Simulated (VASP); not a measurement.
# TlBiS2: input slips in a band-gap run and what they do

Aim: see how common mistakes in a band-structure run show up, on TlBiS2. The starting structure is a measured crystal structure from the Crystallography Open Database. The atoms were first relaxed with LDA in that cell, in a run that isn't shown, and the relaxed structure is the one below.

Main program and level: VASP 6.6.1; Kohn-Sham DFT with plane waves and PAW; LDA.

## 1. The structure

It takes space group R-3m (No. 166, trigonal). Conventional cell: a = 4.104 Å, b = 4.104 Å, c = 21.872 Å, α = 90.00°, β = 90.00°, γ = 120.00°. Bi has 6 S at 2.84 Å nearest. Nearest to Tl lie 6 S at 3.15 Å. Nearest to S lie 3 Bi at 2.84 Å and 3 Tl at 3.15 Å. Farther neighbours and most contacts between anions are not listed.

Coordinates:

```xyz
4
Lattice="-4.1041 0.0000 0.0000 2.0520 -3.5543 0.0000 2.0520 1.1848 7.2907" Properties=species:S:1:pos:R:3 pbc="T T T"
Bi    0.0000    0.0000    0.0000
Tl    2.0520   -1.1848    3.6453
S     0.0000   -2.3695    1.5652
S     0.0000    0.0000    5.7254
```

## 2. Reference bands

Contents of INCAR:

```
SYSTEM = TlBiS2
PREC = Accurate
ENCUT = 350
EDIFF = 1E-06
NELM = 100
ISMEAR = 0
SIGMA = 0.03
LREAL = .FALSE.
ALGO = Normal
GGA = CA
NBANDS = 34
LORBIT = 11
LWAVE = .FALSE.
LCHARG = .FALSE.
KPAR = 8
LASPH = .TRUE.
```

Contents of POSCAR:

```
TlBiS2
1.0
   -4.1041000000      0.0000000000      0.0000000000
    2.0520500000     -3.5542548597      0.0000000000
    2.0520500000      1.1847516199      7.2906666667
Bi Tl S
1 1 2
Direct
    0.0000000000      0.0000000000      0.0000000000
    0.0000000000      0.5000000000      0.5000000000
    0.4764595997      0.7382297998      0.2146893995
    0.5235404003      0.2617702002      0.7853106005
```

Contents of KPOINTS:

```
Automatic mesh
0
Gamma
6 6 6
0 0 0
```

Contents of KPOINTS_OPT:

```
Line mode
10
Line-mode
Reciprocal
  0.00000000   0.00000000   0.00000000 GAMMA
  0.00000000  -0.50000000   0.00000000 L

  0.00000000  -0.50000000   0.00000000 L
 -0.36854275  -0.31572862   0.18427138 B1

 -0.31572862  -0.31572862  -0.18427138 B
  0.00000000   0.00000000  -0.50000000 Z

  0.00000000   0.00000000  -0.50000000 Z
  0.00000000   0.00000000   0.00000000 GAMMA

  0.00000000   0.00000000   0.00000000 GAMMA
 -0.34213569  -0.34213569   0.34213569 X

 -0.34213569  -0.31572862   0.00000000 Q
 -0.50000000   0.00000000   0.00000000 F

 -0.50000000   0.00000000   0.00000000 F
 -0.47359293   0.00000000  -0.18427138 P1

 -0.47359293   0.00000000  -0.18427138 P1
  0.00000000   0.00000000  -0.50000000 Z

  0.00000000  -0.50000000   0.00000000 L
  0.00000000  -0.47359293  -0.34213569 P
```

Potentials, in the order of the species: Bi_d, Tl_d and S (LDA family, release 64).

On the command line:

```sh
> mpirun -np 8 vasp_std
```

Log:

```text
[banner, memory and clock lines left out]
running    8 mpi-ranks, on    1 nodes
 distrk:  each k-point on    1 cores,    8 groups
 distr:  one band on    1 cores,    1 groups

 POSCAR found type information on POSCAR BiTlS
 POSCAR found :  3 types and       4 ions
|                                                                             |
|           W    W    AA    RRRRR   N    N  II  N    N   GGGG   !!!           |
|           W    W   A  A   R    R  NN   N  II  NN   N  G    G  !!!           |
|           W    W  A    A  R    R  N N  N  II  N N  N  G       !!!           |
|           W WW W  AAAAAA  RRRRR   N  N N  II  N  N N  G  GGG   !            |
|           WW  WW  A    A  R   R   N   NN  II  N   NN  G    G                |
|           W    W  A    A  R    R  N    N  II  N    N   GGGG   !!!           |
|                                                                             |
|     For optimal performance we recommend to set                             |
|       NCORE = 2 up to number-of-cores-per-socket                            |
|     NCORE specifies how many cores store one orbital (NPAR=cpu/NCORE).      |
|     This setting can greatly improve the performance of VASP for DFT.       |
|     The default, NCORE=1 might be grossly inefficient on modern             |
|     multi-core architectures or massively parallel machines. Do your        |
|     Unfortunately you need to use the default for GW and RPA                |
|     calculations (for HF NCORE is supported but not extensively tested      |
|     yet).                                                                   |
|                                                                             |

 LDA part: xc-table for (Slater(with rela. corr.)+CA(PZ))
 , standard interpolation
 POSCAR, INCAR and KPOINTS ok, starting setup
 FFT: planning ... GRIDC
 FFT: planning ... GRID_SOFT
 FFT: planning ... GRID
 WAVECAR not read
 entering main loop
       N       E                     dE             d eps       ncg     rms          rms(c)
DAV:   1     0.269967859192E+03    0.26997E+03   -0.15366E+04  2192   0.886E+02
DAV:   2     0.527285896460E+01   -0.26470E+03   -0.25133E+03  2366   0.263E+02
DAV:   3    -0.186630245531E+02   -0.23936E+02   -0.23611E+02  2614   0.854E+01
DAV:   4    -0.193534421898E+02   -0.69042E+00   -0.68924E+00  2636   0.158E+01
DAV:   5    -0.193779173556E+02   -0.24475E-01   -0.24472E-01  3208   0.285E+00    0.691E+00
DAV:   6    -0.184420267235E+02    0.93589E+00   -0.19928E+00  2944   0.637E+00    0.496E+00
DAV:   7    -0.184456768888E+02   -0.36502E-02   -0.37247E-01  2680   0.199E+00    0.261E+00
DAV:   8    -0.184376266454E+02    0.80502E-02   -0.35572E-02  2736   0.109E+00    0.270E-01
DAV:   9    -0.184357199208E+02    0.19067E-02   -0.75058E-03  2744   0.428E-01    0.136E-01
DAV:  10    -0.184358096760E+02   -0.89755E-04   -0.80475E-04  2662   0.107E-01    0.691E-02
DAV:  11    -0.184358293962E+02   -0.19720E-04   -0.10896E-04  2584   0.433E-02    0.542E-02
DAV:  12    -0.184358257907E+02    0.36055E-05   -0.10871E-05  2718   0.158E-02    0.165E-02
DAV:  13    -0.184358255037E+02    0.28702E-06   -0.22678E-06  2368   0.539E-03
   1 F= -.18435826E+02 E0= -.18435825E+02  d E =-.831497E-08
 Start KPOINTS_OPT (optional k-point list driver)
k-point batch [1-32\90]
       N       E                     dE             ncg
DAV:   1     0.159357701665E+04   -0.20813E+05     2192
DAV:   2    -0.689677040595E+04   -0.84903E+04     2388
DAV:   3    -0.768687665172E+04   -0.79011E+03     2668
DAV:   4    -0.771037337397E+04   -0.23497E+02     2544
DAV:   5    -0.771118348525E+04   -0.81011E+00     3176
DAV:   6    -0.771120387605E+04   -0.20391E-01     2686
DAV:   7    -0.771120476880E+04   -0.89274E-03     3376
DAV:   8    -0.771120477358E+04   -0.47857E-05     2016
DAV:   9    -0.771120477382E+04   -0.23156E-06     1944
[...]
k-point batch [65-90\90]
       N       E                     dE             ncg
DAV:   1     0.716117930482E+04   -0.20284E+05     1776
DAV:   2     0.301399734290E+03   -0.68598E+04     1896
DAV:   3    -0.327742039144E+03   -0.62914E+03     2146
DAV:   4    -0.346191471386E+03   -0.18449E+02     2160
DAV:   5    -0.346825645924E+03   -0.63417E+00     2536
DAV:   6    -0.346841388551E+03   -0.15743E-01     2286
DAV:   7    -0.346842015116E+03   -0.62656E-03     2672
DAV:   8    -0.346842019349E+03   -0.42336E-05     1694
DAV:   9    -0.346842019670E+03   -0.32063E-06     1568
```

Elapsed: 23 s, on 8 MPI ranks of Intel Xeon 6975P-C (Granite Rapids), shared host; peak memory 1.9 GiB.

The logs omit lines about the potential files and the build; timing stands in the text.

OUTCAR, selected parts (step 2):

```text
ion  position               nearest neighbor table
   1  0.000  0.000  0.000-   4 2.84   3 2.84   4 2.84   3 2.84   3 2.84   4 2.84
   2  0.000  0.500  0.500-   4 3.15   3 3.15   4 3.15   3 3.15   4 3.15   3 3.15
   3  0.476  0.738  0.215-   1 2.84   1 2.84   1 2.84   2 3.15   2 3.15   2 3.15
   4  0.524  0.262  0.785-   1 2.84   1 2.84   1 2.84   2 3.15   2 3.15   2 3.15

  LATTYP: Found a trigonal (rhomboedric) cell.
 ALAT       =     7.6660528336
 COS(alpha) =     0.8566946987

 Subroutine GETGRP returns: Found 12 space group operations
 (whereof 12 operations were pure point group operations)

The static configuration has the point symmetry D_3d.

 Found     32 irreducible k-points:

   k-points           NKPTS =     32   k-points in BZ     NKDIM =     32   number of bands    NBANDS=     34

   dimension x,y,z NGX =    28 NGY =   28 NGZ =   48
   dimension x,y,z NGXF=    56 NGYF=   56 NGZF=   96

   ENCUT  =  350.0 eV  25.72 Ry    5.07 a.u.   6.26  6.26 11.69*2*pi/ulx,y,z

   NELECT =      40.0000    total number of electrons

 k-points in reciprocal lattice and weights: Automatic mesh
   0.00000000  0.00000000  0.00000000       0.005
   0.16666667  0.00000000 -0.00000000       0.028
   0.33333333  0.00000000 -0.00000000       0.028
   0.50000000  0.00000000  0.00000000       0.014
   0.00000000  0.16666667  0.00000000       0.028
   0.16666667  0.16666667 -0.00000000       0.056
   0.33333333  0.16666667 -0.00000000       0.056
   0.00000000  0.33333333  0.00000000       0.028
   0.16666667  0.33333333  0.00000000       0.056
[...]
0.16666667  0.16666667  0.33333333       0.028
   0.00000000  0.00000000  0.50000000       0.005

 average (electrostatic) potential at core
       1-106.0398       2 -83.7288       3 -86.4357       4 -86.4357

 E-fermi :   5.3137

 k-point     1 :       0.0000    0.0000    0.0000
  band No.  band energies     occupation
    ...
     16       2.9683      2.00000
     17       2.9683      2.00000
     18       3.5650      2.00000
     19       3.5650      2.00000
     20       5.2195      1.99999
     21       5.4078      0.00001
     22       6.9954      0.00000
     23       6.9954      0.00000
     24      10.5860      0.00000
     25      11.3699      0.00000
    ...

 k-point     2 :       0.1667    0.0000   -0.0000
  band No.  band energies     occupation
    ...
     16       2.5564      2.00000
     17       2.9579      2.00000
     18       3.4834      2.00000
     19       3.4851      2.00000
     20       4.1331      2.00000
     21       6.7788      0.00000
     22       7.6420      0.00000
     23       8.0809      0.00000
     24       9.3992      0.00000
     25       9.5933      0.00000
    ...

 k-point     3 :       0.3333    0.0000   -0.0000
  band No.  band energies     occupation
    ...
     16       1.8658      2.00000
     17       2.3631      2.00000
     18       3.3748      2.00000
     19       3.5126      2.00000
     20       4.3606      2.00000
     21       6.7052      0.00000
     22       7.4432      0.00000
     23       7.8126      0.00000
     24       9.3754      0.00000
     25       9.8934      0.00000
    ...

  Total       -1.7360456     -1.7360456     -1.9250287      0.0000000     -0.0000000      0.0000000
  in kB      -26.1539911    -26.1539911    -29.0010719      0.0000000     -0.0000000      0.0000000
  external PRESSURE =     -27.1030180 kB  Pullay stress =       0.0000000 kB

  energy-cutoff  :      350.00
  volume of cell :      106.35
      direct lattice vectors                 reciprocal lattice vectors
    -4.104100000  0.000000000  0.000000000    -0.243658780 -0.140676462  0.091441112
     2.052050000 -3.554254860  0.000000000     0.000000000 -0.281352925  0.045720556
     2.052050000  1.184751620  7.290666667     0.000000000  0.000000000  0.137161668

 POSITION                                       TOTAL-FORCE (eV/Angst)
 -----------------------------------------------------------------------------------
      0.00000      0.00000      0.00000         0.000000     -0.000000      0.000000
      2.05205     -1.18475      3.64533         0.000000      0.000000      0.000000
     -0.00000     -2.36950      1.56523        -0.000000     -0.000000     -0.000265
      0.00000     -0.00000      5.72544         0.000000      0.000000      0.000265
 -----------------------------------------------------------------------------------
    total drift:                                0.000000      0.000000      0.000000

  FREE ENERGIE OF THE ION-ELECTRON SYSTEM (eV)
  ---------------------------------------------------
  free  energy   TOTEN  =       -18.4358255037 eV

  energy  without entropy=      -18.4358254954  energy(sigma->0) =      -18.43582550

 total charge
# of ion       s       p       d       tot
------------------------------------------
    1        1.639   1.005   9.972  12.617
    2        1.274   0.207   9.656  11.137
    3        1.358   2.299   0.000   3.657
    4        1.358   2.299   0.000   3.657
--------------------------------------------------
tot          5.630   5.810  19.628  31.068

[... 3 further parts left out ...]
```

Spin-orbit coupling is off here; with elements this heavy it can split and shift levels by tenths of an eV, and by up to about 1 eV where a band edge is a 6p state. At this level the cell is under a tension of 2.7 GPa, so at these settings it is away from equilibrium.

The reference gap is 0.188 eV.

## 3. Bands with a fixed density without a density file

A slip made on purpose: a fixed density without a density file. Against step 2 the input has ICHARG = 11 (also changed: NELM).

Changes to INCAR since step 2:

```diff
@@ -4,3 +4,3 @@
 EDIFF = 1E-06
-NELM = 100
+NELM = 60
 ISMEAR = 0
@@ -16 +16,2 @@
 LASPH = .TRUE.
+ICHARG = 11
```

POSCAR is that of step 2.

KPOINTS is that of step 2.

KPOINTS_OPT is that of step 2.

On the command line:

```sh
> mpirun -np 8 vasp_std
```

Log:

```text
[banner, memory and clock lines left out]
running    8 mpi-ranks, on    1 nodes
[...]
|                                                                             |
|           W    W    AA    RRRRR   N    N  II  N    N   GGGG   !!!           |
|           W    W   A  A   R    R  NN   N  II  NN   N  G    G  !!!           |
|           W    W  A    A  R    R  N N  N  II  N N  N  G       !!!           |
|           W WW W  AAAAAA  RRRRR   N  N N  II  N  N N  G  GGG   !            |
|           WW  WW  A    A  R   R   N   NN  II  N   NN  G    G                |
|           W    W  A    A  R    R  N    N  II  N    N   GGGG   !!!           |
|                                                                             |
|     For optimal performance we recommend to set                             |
|       NCORE = 2 up to number-of-cores-per-socket                            |
|     NCORE specifies how many cores store one orbital (NPAR=cpu/NCORE).      |
|     This setting can greatly improve the performance of VASP for DFT.       |
[...]
LDA part: xc-table for (Slater(with rela. corr.)+CA(PZ))
 , standard interpolation
 POSCAR, INCAR and KPOINTS ok, starting setup
[...]
WARNING: CHGCAR is incomplete
|                                                                             |
|     EEEEEEE  RRRRRR   RRRRRR   OOOOOOO  RRRRRR      ###     ###     ###     |
|     E        R     R  R     R  O     O  R     R     ###     ###     ###     |
|     E        R     R  R     R  O     O  R     R     ###     ###     ###     |
|     EEEEE    RRRRRR   RRRRRR   O     O  RRRRRR       #       #       #      |
|     E        R   R    R   R    O     O  R   R                               |
|     E        R    R   R    R   O     O  R    R      ###     ###     ###     |
|     EEEEEEE  R     R  R     R  OOOOOOO  R     R     ###     ###     ###     |
|                                                                             |
|     ERROR: charge density could not be read from file CHGCAR for            |
|     ICHARG>10                                                               |
|                                                                             |
|       ---->  I REFUSE TO CONTINUE WITH THIS SICK JOB ... BYE!!! <----       |
|                                                                             |

1
1
1
1
1
1
1
1
```

Elapsed: 7.2 s, on 8 MPI ranks.

VASP stopped with this message: “ERROR: charge density could not be read from file CHGCAR for ICHARG>10”.

## 4. Bands with one electron missing

A slip made on purpose: one electron missing. Against step 2 the input has NELECT = 39 (also changed: NELM).

Changes to INCAR since step 3:

```diff
@@ -16,2 +16,2 @@
 LASPH = .TRUE.
-ICHARG = 11
+NELECT = 39
```

POSCAR is that of step 3.

KPOINTS is that of step 3.

KPOINTS_OPT is that of step 3.

On the command line:

```sh
> mpirun -np 8 vasp_std
```

Log:

```text
[banner, memory and clock lines left out]
running    8 mpi-ranks, on    1 nodes
[...]
[... a notice as in an earlier step ...]

 LDA part: xc-table for (Slater(with rela. corr.)+CA(PZ))
 , standard interpolation
 POSCAR, INCAR and KPOINTS ok, starting setup
[...]
entering main loop
       N       E                     dE             d eps       ncg     rms          rms(c)
DAV:   1     0.256496532409E+03    0.25650E+03   -0.14665E+04  2192   0.846E+02
DAV:   2    -0.353534156616E-01   -0.25653E+03   -0.24381E+03  2366   0.257E+02
DAV:   3    -0.227171303415E+02   -0.22682E+02   -0.22339E+02  2614   0.827E+01
DAV:   4    -0.233665374696E+02   -0.64941E+00   -0.64830E+00  2636   0.153E+01
DAV:   5    -0.233898431412E+02   -0.23306E-01   -0.23303E-01  3208   0.276E+00BRMIX: very serious problems
 the old and the new charge density differ
 old charge density:    40.00000 new   39.00000
BRMIX: very serious problems
 the old and the new charge density differ
 old charge density:    40.00000 new   39.00000
BRMIX: very serious problems
[...]
1 F= -.22895394E+02 E0= -.22894490E+02  d E =-.180765E-02
 Start KPOINTS_OPT (optional k-point list driver)
k-point batch [1-32\90]
       N       E                     dE             ncg
DAV:   1     0.950864150582E+03   -0.20609E+05     2192
DAV:   2    -0.720256348126E+04   -0.81534E+04     2378
DAV:   3    -0.795788965940E+04   -0.75533E+03     2658
DAV:   4    -0.798038222431E+04   -0.22493E+02     2536
DAV:   5    -0.798116265348E+04   -0.78043E+00     3184
DAV:   6    -0.798118108472E+04   -0.18431E-01     2716
DAV:   7    -0.798118173206E+04   -0.64734E-03     3344
DAV:   8    -0.798118173610E+04   -0.40416E-05     1996
DAV:   9    -0.798118173630E+04   -0.20402E-06     1944
[...]
k-point batch [65-90\90]
       N       E                     dE             ncg
DAV:   1     0.641884461947E+04   -0.19958E+05     1776
DAV:   2    -0.176339106634E+03   -0.65952E+04     1904
DAV:   3    -0.777553840362E+03   -0.60121E+03     2154
DAV:   4    -0.795071749882E+03   -0.17518E+02     2152
DAV:   5    -0.795677052815E+03   -0.60530E+00     2536
DAV:   6    -0.795693151925E+03   -0.16099E-01     2286
DAV:   7    -0.795693775534E+03   -0.62361E-03     2680
DAV:   8    -0.795693781027E+03   -0.54936E-05     1702
DAV:   9    -0.795693781330E+03   -0.30296E-06     1560
```

It took 23 s on 8 MPI ranks; peak memory 2 GiB; 2.7 min of CPU time.

Parts of OUTCAR (step 4):

```text
  Total      -13.4256294    -13.4256294    -15.0322800      0.0000000     -0.0000000      0.0000000
  in kB     -202.2606942   -202.2606942   -226.4653159      0.0000000     -0.0000000      0.0000000
  external PRESSURE =    -210.3289014 kB  Pullay stress =       0.0000000 kB

 POSITION                                       TOTAL-FORCE (eV/Angst)
 -----------------------------------------------------------------------------------
      0.00000      0.00000      0.00000        -0.000000      0.000000      0.000000
      2.05205     -1.18475      3.64533        -0.000000     -0.000000      0.000000
     -0.00000     -2.36950      1.56523        -0.000000      0.000000      0.213966
      0.00000     -0.00000      5.72544         0.000000     -0.000000     -0.213966
 -----------------------------------------------------------------------------------
    total drift:                                0.000000     -0.000000     -0.000000

  FREE ENERGIE OF THE ION-ELECTRON SYSTEM (eV)
  ---------------------------------------------------
  free  energy   TOTEN  =       -22.8953937397 eV

  energy  without entropy=      -22.8935860874  energy(sigma->0) =      -22.89448991

[... 2 parts as in an earlier step ...]

[... 1 further part left out ...]
[key lines of the parts left out:]
E-fermi :   4.1944
```

With one electron missing there is no gap to read, since by its occupations the run counts as a metal (its levels may still leave one).

(Part 1 of 2 ends here.)

[Lines on the potential files, build, host, timing and source positions are cut from VASP's logs without a mark.]

[Logs are printed without paths, hosts, clocks, repeated set-up lines and the standing remarks that a program may print on its own settings, such as how far it seeks lower states.]

[Hosts, paths, dates, database ids (printed as entryN), source tags and the programs' standing remarks are cut or masked in the printed files.]
